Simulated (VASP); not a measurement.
# Li2Pd (P6/mmm) in VASP: a series of runs

The runs below take Li2Pd through relaxation of shape and atoms at fixed volume, with PBEsol.

Everything below comes from runs of VASP 6.6.1. Logs are shortened: lines on timing, memory, paths and dates and some standing lists are left out, and cuts for length are marked.

**1. The cell of the first run**

It takes space group P6/mmm (No. 191, hexagonal). The conventional cell has a = 4.355 Å, b = 4.355 Å, c = 2.725 Å, α = 90.00°, β = 90.00°, γ = 120.00°. Within 3.3 Å of Li (site symmetry -6m2) lie 5 Li at 2.51 to 2.72 Å and 6 Pd at 2.86 Å. Pd (site symmetry 6/mmm) has 2 Pd at 2.72 Å and 12 Li at 2.86 Å within 3.6 Å.

**2. Relaxation of shape and atoms at fixed volume, PBEsol (14.92 Å³/atom)**

INCAR

```
SYSTEM = Li2Pd
ALGO = Fast ; EDIFF = 1E-6
EDIFFG = -0.01 ; ENCUT = 600
GGA = PS ; IBRION = 2
ISIF = 4 ; ISMEAR = 0
LASPH = .True. ; LCHARG = .False.
LREAL = .False. ; LWAVE = .False.
NELM = 60 ; NSW = 50
PREC = Accurate ; SIGMA = 0.1
```

KPOINTS

```
k-points
0
Gamma
  12 12 16
  0 0 0
```

POSCAR

```
Li2Pd
1.0
    4.3546598927      0.0000000000      0.0000000000
   -2.1773299463      3.7712460919      0.0000000000
    0.0000000000      0.0000000000      2.7247137733
Li Pd
2 1
Direct
    0.3333333333      0.6666666667      0.5000000000
    0.6666666667      0.3333333333      0.5000000000
    0.0000000000      0.0000000000      0.0000000000
```

Potentials or basis: VASP PAW PBE potentials, release 64 (Li_sv, Pd).

On the command line:

```console
$ cat potpaw_PBE.64/Li_sv/POTCAR potpaw_PBE.64/Pd/POTCAR > POTCAR
$ mpirun -np 1 vasp_std > vasp.out
```

OUTCAR:

```text
SYSTEM = Li2Pd
   EDIFF = 1E-6
   EDIFFG = -0.01
   ENCUT = 600
   GGA = PS
   IBRION = 2
   ISIF = 4
   ISMEAR = 0
   LASPH = .True.
   LREAL = .False.
   NELM = 60
   NSW = 50
   PREC = Accurate

 ion  position               nearest neighbor table
   1  0.333  0.667  0.500-   2 2.51   2 2.51   2 2.51   3 2.86   3 2.86   3 2.86   3 2.86   3 2.86
                             3 2.86
   2  0.667  0.333  0.500-   1 2.51   1 2.51   1 2.51   3 2.86   3 2.86   3 2.86   3 2.86   3 2.86
                             3 2.86
   3  0.000  0.000  0.000-   1 2.86   2 2.86   1 2.86   2 2.86   1 2.86   1 2.86   2 2.86   2 2.86
                             2 2.86   2 2.86   1 2.86   1 2.86

  LATTYP: Found a hexagonal cell.
 ALAT       =     4.3546598927
 C/A-ratio  =     0.6257007069

  Lattice vectors:

 A1 = (   4.3546598927,   0.0000000000,   0.0000000000)
 A2 = (  -2.1773299463,   3.7712460919,   0.0000000000)
 A3 = (   0.0000000000,   0.0000000000,   2.7247137733)

Analysis of symmetry for initial positions (statically):
=====================================================================
 Subroutine PRICEL returns:
 Original cell was already a primitive cell.

 Routine SETGRP: Setting up the symmetry group for a
 hexagonal supercell.

 Subroutine GETGRP returns: Found 24 space group operations
 (whereof 24 operations were pure point group operations)
 out of a pool of 24 trial point group operations.

The static configuration has the point symmetry D_6h.

Analysis of symmetry for dynamics (positions and initial velocities):
=====================================================================
 Subroutine PRICEL returns:
 Original cell was already a primitive cell.

 Routine SETGRP: Setting up the symmetry group for a
 hexagonal supercell.

 Subroutine GETGRP returns: Found 24 space group operations
 (whereof 24 operations were pure point group operations)
 out of a pool of 24 trial point group operations.

The dynamic configuration has the point symmetry D_6h.

 Subroutine INISYM returns: Found 24 space group operations
 (whereof 24 operations are pure point group operations),
 and found     1 'primitive' translations

----------------------------------------------------------------------------------------

                                     Primitive cell

  volume of cell :      44.7466

  direct lattice vectors                    reciprocal lattice vectors
     4.354659893  0.000000000  0.000000000     0.229639059  0.132582173  0.000000000
[... 112 lines left out ...]
   LORBIT       =      0    0 simple, 1 ext, 2 COOP (PROOUT), +10 PAW based schemes
   GGA     = PS    functional components
   LHFCALC =     F    Hartree Fock is set to
   AEXX    =    0.0000 exact exchange contribution
   IVDW    =     0    specifies the selected vdW correction
   LEPSILON=     F    determine dielectric tensor
   LRPA    =     F    only Hartree local field effects (RPA)
 conjugate gradient relaxation of ions
 non-spin polarized calculation
 RMM-DIIS sequential band-by-band and
 Gauss-broadening in eV      SIGMA  =   0.10
  energy-cutoff  :      600.00
  volume of cell :       44.75
 maximum number of plane-waves:      1517
 NGX is ok and might be reduce to    36
   NGX = 17   NGY = 17   NGZ = 11

--------------------------------------- Ionic step        1  -------------------------------------------

 number of electron      16.0000004 magnetization

 Free energy of the ion-electron system (eV)
  ---------------------------------------------------
  ext. energy  EPLUGINS =         0.00000000
  ---------------------------------------------------
  free energy    TOTEN  =       -10.84179421 eV

  energy without entropy =      -10.83839923  energy(sigma->0) =      -10.84009672

------------------------ aborting loop because EDIFF is reached ----------------------------------------

  FORCE on cell =-STRESS in cart. coord.  units (eV):
  Direction    XX          YY          ZZ          XY          YZ          ZX
  --------------------------------------------------------------------------------------
  -------------------------------------------------------------------------------------
  Total       -1.1841016     -1.1841016     -1.4217963     -0.0000000     -0.0000000      0.0000000
  in kB      -42.3974324    -42.3974324    -50.9082264     -0.0000000     -0.0000000      0.0000000
  external PRESSURE =     -45.2343637 kB  Pullay stress =       0.0000000 kB
[... 61 lines left out ...]
--------------------------------------- Ionic step        3  -------------------------------------------

 number of electron      16.0000004 magnetization

 Free energy of the ion-electron system (eV)
  ---------------------------------------------------
  ext. energy  EPLUGINS =         0.00000000
  ---------------------------------------------------
  free energy    TOTEN  =       -10.84241411 eV

  energy without entropy =      -10.83888608  energy(sigma->0) =      -10.84065009

 E-fermi :   3.9860     XC(G=0):  -9.6729

 val. band max:        3.9563293913   @ k =   0.4167   0.1667   0.3750
 cond. band min:       4.0078504049   @ k =   0.3333   0.0833   0.1250
 fundamental gap:      0.0515210136
 Fermi energy:         3.9860471321

 k-point     1 :       0.0000    0.0000    0.0000
  band No.  band energies     occupation
      1     -41.2976      2.00000
      2     -41.2233      2.00000
      3      -1.0298      2.00000
      4       0.4309      2.00000
      5       1.2021      2.00000
      6       1.2021      2.00000
      7       3.0243      2.00000
      8       3.0243      2.00000
      9       7.7781      0.00000
     10       7.7781      0.00000
     11       9.0963      0.00000
     12       9.0963      0.00000
[... 331 lines left out ...]
 k-point    24 :       0.3333   -0.0000    0.0625
  band No.  band energies     occupation
      1     -41.2807      2.00000
      2     -41.2379      2.00000
      3      -0.3469      2.00000
      4       0.7304      2.00000
      5       1.3504      2.00000
      6       1.6822      2.00000
      7       2.8032      2.00000
      8       2.8598      2.00000
      9       4.0683      0.24448
     10       5.4209      0.00000
     11      10.3051      0.00000
     12      13.2932      0.00000

 [... further k-points ...]

------------------------ aborting loop because EDIFF is reached ----------------------------------------

  FORCE on cell =-STRESS in cart. coord.  units (eV):
  Direction    XX          YY          ZZ          XY          YZ          ZX
  --------------------------------------------------------------------------------------
  -------------------------------------------------------------------------------------
  Total       -1.2036769     -1.2036769     -1.2313145     -0.0000000      0.0000000      0.0000000
  in kB      -43.0983380    -43.0983380    -44.0879147     -0.0000000      0.0000000      0.0000000
  external PRESSURE =     -43.4281969 kB  Pullay stress =       0.0000000 kB
[... 18 lines left out ...]
  FREE ENERGIE OF THE ION-ELECTRON SYSTEM (eV)
  ---------------------------------------------------
  free  energy   TOTEN  =       -10.8424141072 eV

  energy  without entropy=      -10.8388860805  energy(sigma->0) =      -10.84065009

 reached required accuracy - stopping structural energy minimisation
```

CONTCAR:

```text
Li2Pd
   1.00000000000000
     4.3644873863938045   -0.0000000000019429    0.0000000000000000
    -2.1822436931484721    3.7797569510966005   -0.0000000000000000
     0.0000000000000000   -0.0000000000000000    2.7124571401051121
  Li              Pd
     2     1
Direct
     0.3333333332999970    0.6666666667000030    0.5000000000000000
     0.6666666667000030    0.3333333332999970    0.5000000000000000
     0.0000000000000000    0.0000000000000000    0.0000000000000000

  0.00000000E+00  0.00000000E+00  0.00000000E+00
  0.00000000E+00  0.00000000E+00  0.00000000E+00
  0.00000000E+00  0.00000000E+00  0.00000000E+00
```

It took 8 min on 1 thread of Oxide Virtual Turin-like, shared host; peak memory 0.24 GiB.

Results:

```yaml
Free_energy: -10.8424 eV
Energy_gained_by_relaxing: 0.2 meV/atom
Ionic_steps: 3
Pressure_after_relaxing: -4.3 GPa
Band_gap_on_the_k_mesh: zero (bands 8 and 9 overlap by 2.55 eV)
```

Stress tensor (GPa, compression positive):
```
-4.31  0.00  0.00
 0.00 -4.31  0.00
 0.00  0.00 -4.41
```

The path:
```csv
step,energy change (eV),largest force (eV/Å),pressure (GPa),volume (Å³)
1,0.0000,0.0000,-4.52,44.75
2,-0.0005,0.0000,-4.38,44.75
3,-0.0006,0.0000,-4.34,44.75
```

Final structure:
```yaml
crystal:
  lattice:
    - [4.36449, 0.00000, 0.00000]
    - [-2.18224, 3.77976, 0.00000]
    - [0.00000, 0.00000, 2.71246]
  atoms:
    - { symbol: Li, position: [0.33333, 0.66667, 0.50000] }
    - { symbol: Li, position: [0.66667, 0.33333, 0.50000] }
    - { symbol: Pd, position: [0.00000, 0.00000, 0.00000] }
```

Levels at points of the mesh, in eV from the Fermi level:
| k point | band 6 | band 7 | band 8 | band 9 | band 10 | band 11 |
| --- | --- | --- | --- | --- | --- | --- |
| (0.00, 0.00, 0.00) | -2.78 | -0.96 | -0.96 | 3.79 | 3.79 | 5.11 |
| (0.50, 0.00, 0.00) | -1.82 | -1.72 | -1.02 | -0.97 | 0.70 | 6.34 |
| (0.00, 0.00, 0.50) | -1.96 | -1.96 | 0.84 | 1.77 | 6.49 | 6.49 |
| (0.50, 0.00, 0.50) | -1.68 | -1.07 | 0.81 | 1.45 | 3.75 | 6.45 |

Caveat: the cutoff is under 1.25 times the usual one of these potentials, so pressure, stress and relaxed cells hold a basis-set (Pulay) error; the PAW data sets were made with another functional, which shifts forces and pressure a little.

**3. Relaxation of shape and atoms at fixed volume, PBEsol (11.93 Å³/atom)**

This run uses another cell than the first one, of 11.93 Å³/atom.

INCAR

```
PREC = Accurate ; ENCUT = 600
EDIFF = 1E-6 ; ISMEAR = 0
SIGMA = 0.1 ; LREAL = False
LASPH = True ; NELM = 60
ALGO = Normal ; ISIF = 4
LWAVE = False ; LCHARG = False
GGA = PS ; IBRION = 2
NSW = 50 ; EDIFFG = -0.01
```

KPOINTS

```
Automatic mesh
0
Gamma
  12 12 16
```

POSCAR

```
Li2Pd
1.0
    3.9977909786      0.0000000000      0.0000000000
   -1.9988954893      3.4621885465      0.0000000000
    0.0000000000      0.0000000000      2.5863017262
Li Pd
2 1
Direct
    0.3333333333      0.6666666667      0.5000000000
    0.6666666667      0.3333333333      0.5000000000
    0.0000000000      0.0000000000      0.0000000000
```

Potentials or basis: VASP PAW PBE potentials, release 64 (Li_sv, Pd).

On the command line:

```console
$ cat potpaw_PBE.64/Li_sv/POTCAR potpaw_PBE.64/Pd/POTCAR > POTCAR
$ mpirun -np 1 vasp_std > vasp.out
```

It took 3.8 min on 1 thread of Oxide Virtual Turin-like, shared host; peak memory 0.2 GiB.

Results (log left out):

```yaml
Free_energy: -10.7719 eV
Energy_gained_by_relaxing: 0.2 meV/atom
Ionic_steps: 3
Pressure_after_relaxing: 8.8 GPa
Band_gap_on_the_k_mesh: zero (bands 8 and 9 overlap by 2.60 eV)
```

Stress tensor (GPa, compression positive):
```
8.83 0.00 0.00
0.00 8.83 0.00
0.00 0.00 8.73
```

The path:
```csv
step,energy change (eV),largest force (eV/Å),pressure (GPa),volume (Å³)
1,0.0000,0.0000,9.00,35.80
2,-0.0005,0.0000,8.88,35.80
3,-0.0006,0.0000,8.80,35.80
```

Final structure:
```
Li Pd
1.0
     3.98814    0.00000    0.00000
    -1.99407    3.45383    0.00000
     0.00000    0.00000    2.59883
Li Pd
2 1
Direct
  0.33333 0.66667 0.50000
  0.66667 0.33333 0.50000
  0.00000 0.00000 0.00000
```

Levels at points of the mesh, in eV from the Fermi level:
```
           k point  band 4  band 5  band 6  band 7  band 8  band 9  band 10  band 11  band 12
(0.00, 0.00, 0.00)   -4.41   -3.56   -3.56   -1.26   -1.26    4.52     4.52     6.18     6.18
(0.50, 0.00, 0.00)   -3.94   -2.57   -2.06   -1.88   -1.39   -1.29     0.68     8.22    13.58
(0.00, 0.00, 0.50)   -3.85   -3.85   -2.53   -2.53    0.77    2.02     6.85     6.85     7.83
(0.50, 0.00, 0.50)   -4.11   -3.10   -2.08   -1.27    0.41    1.23     4.35     7.68     7.76
```

Caveat: the cutoff is under 1.25 times the usual one of these potentials, so pressure, stress and relaxed cells hold a basis-set (Pulay) error; the PAW data sets were made with another functional, which shifts forces and pressure a little.
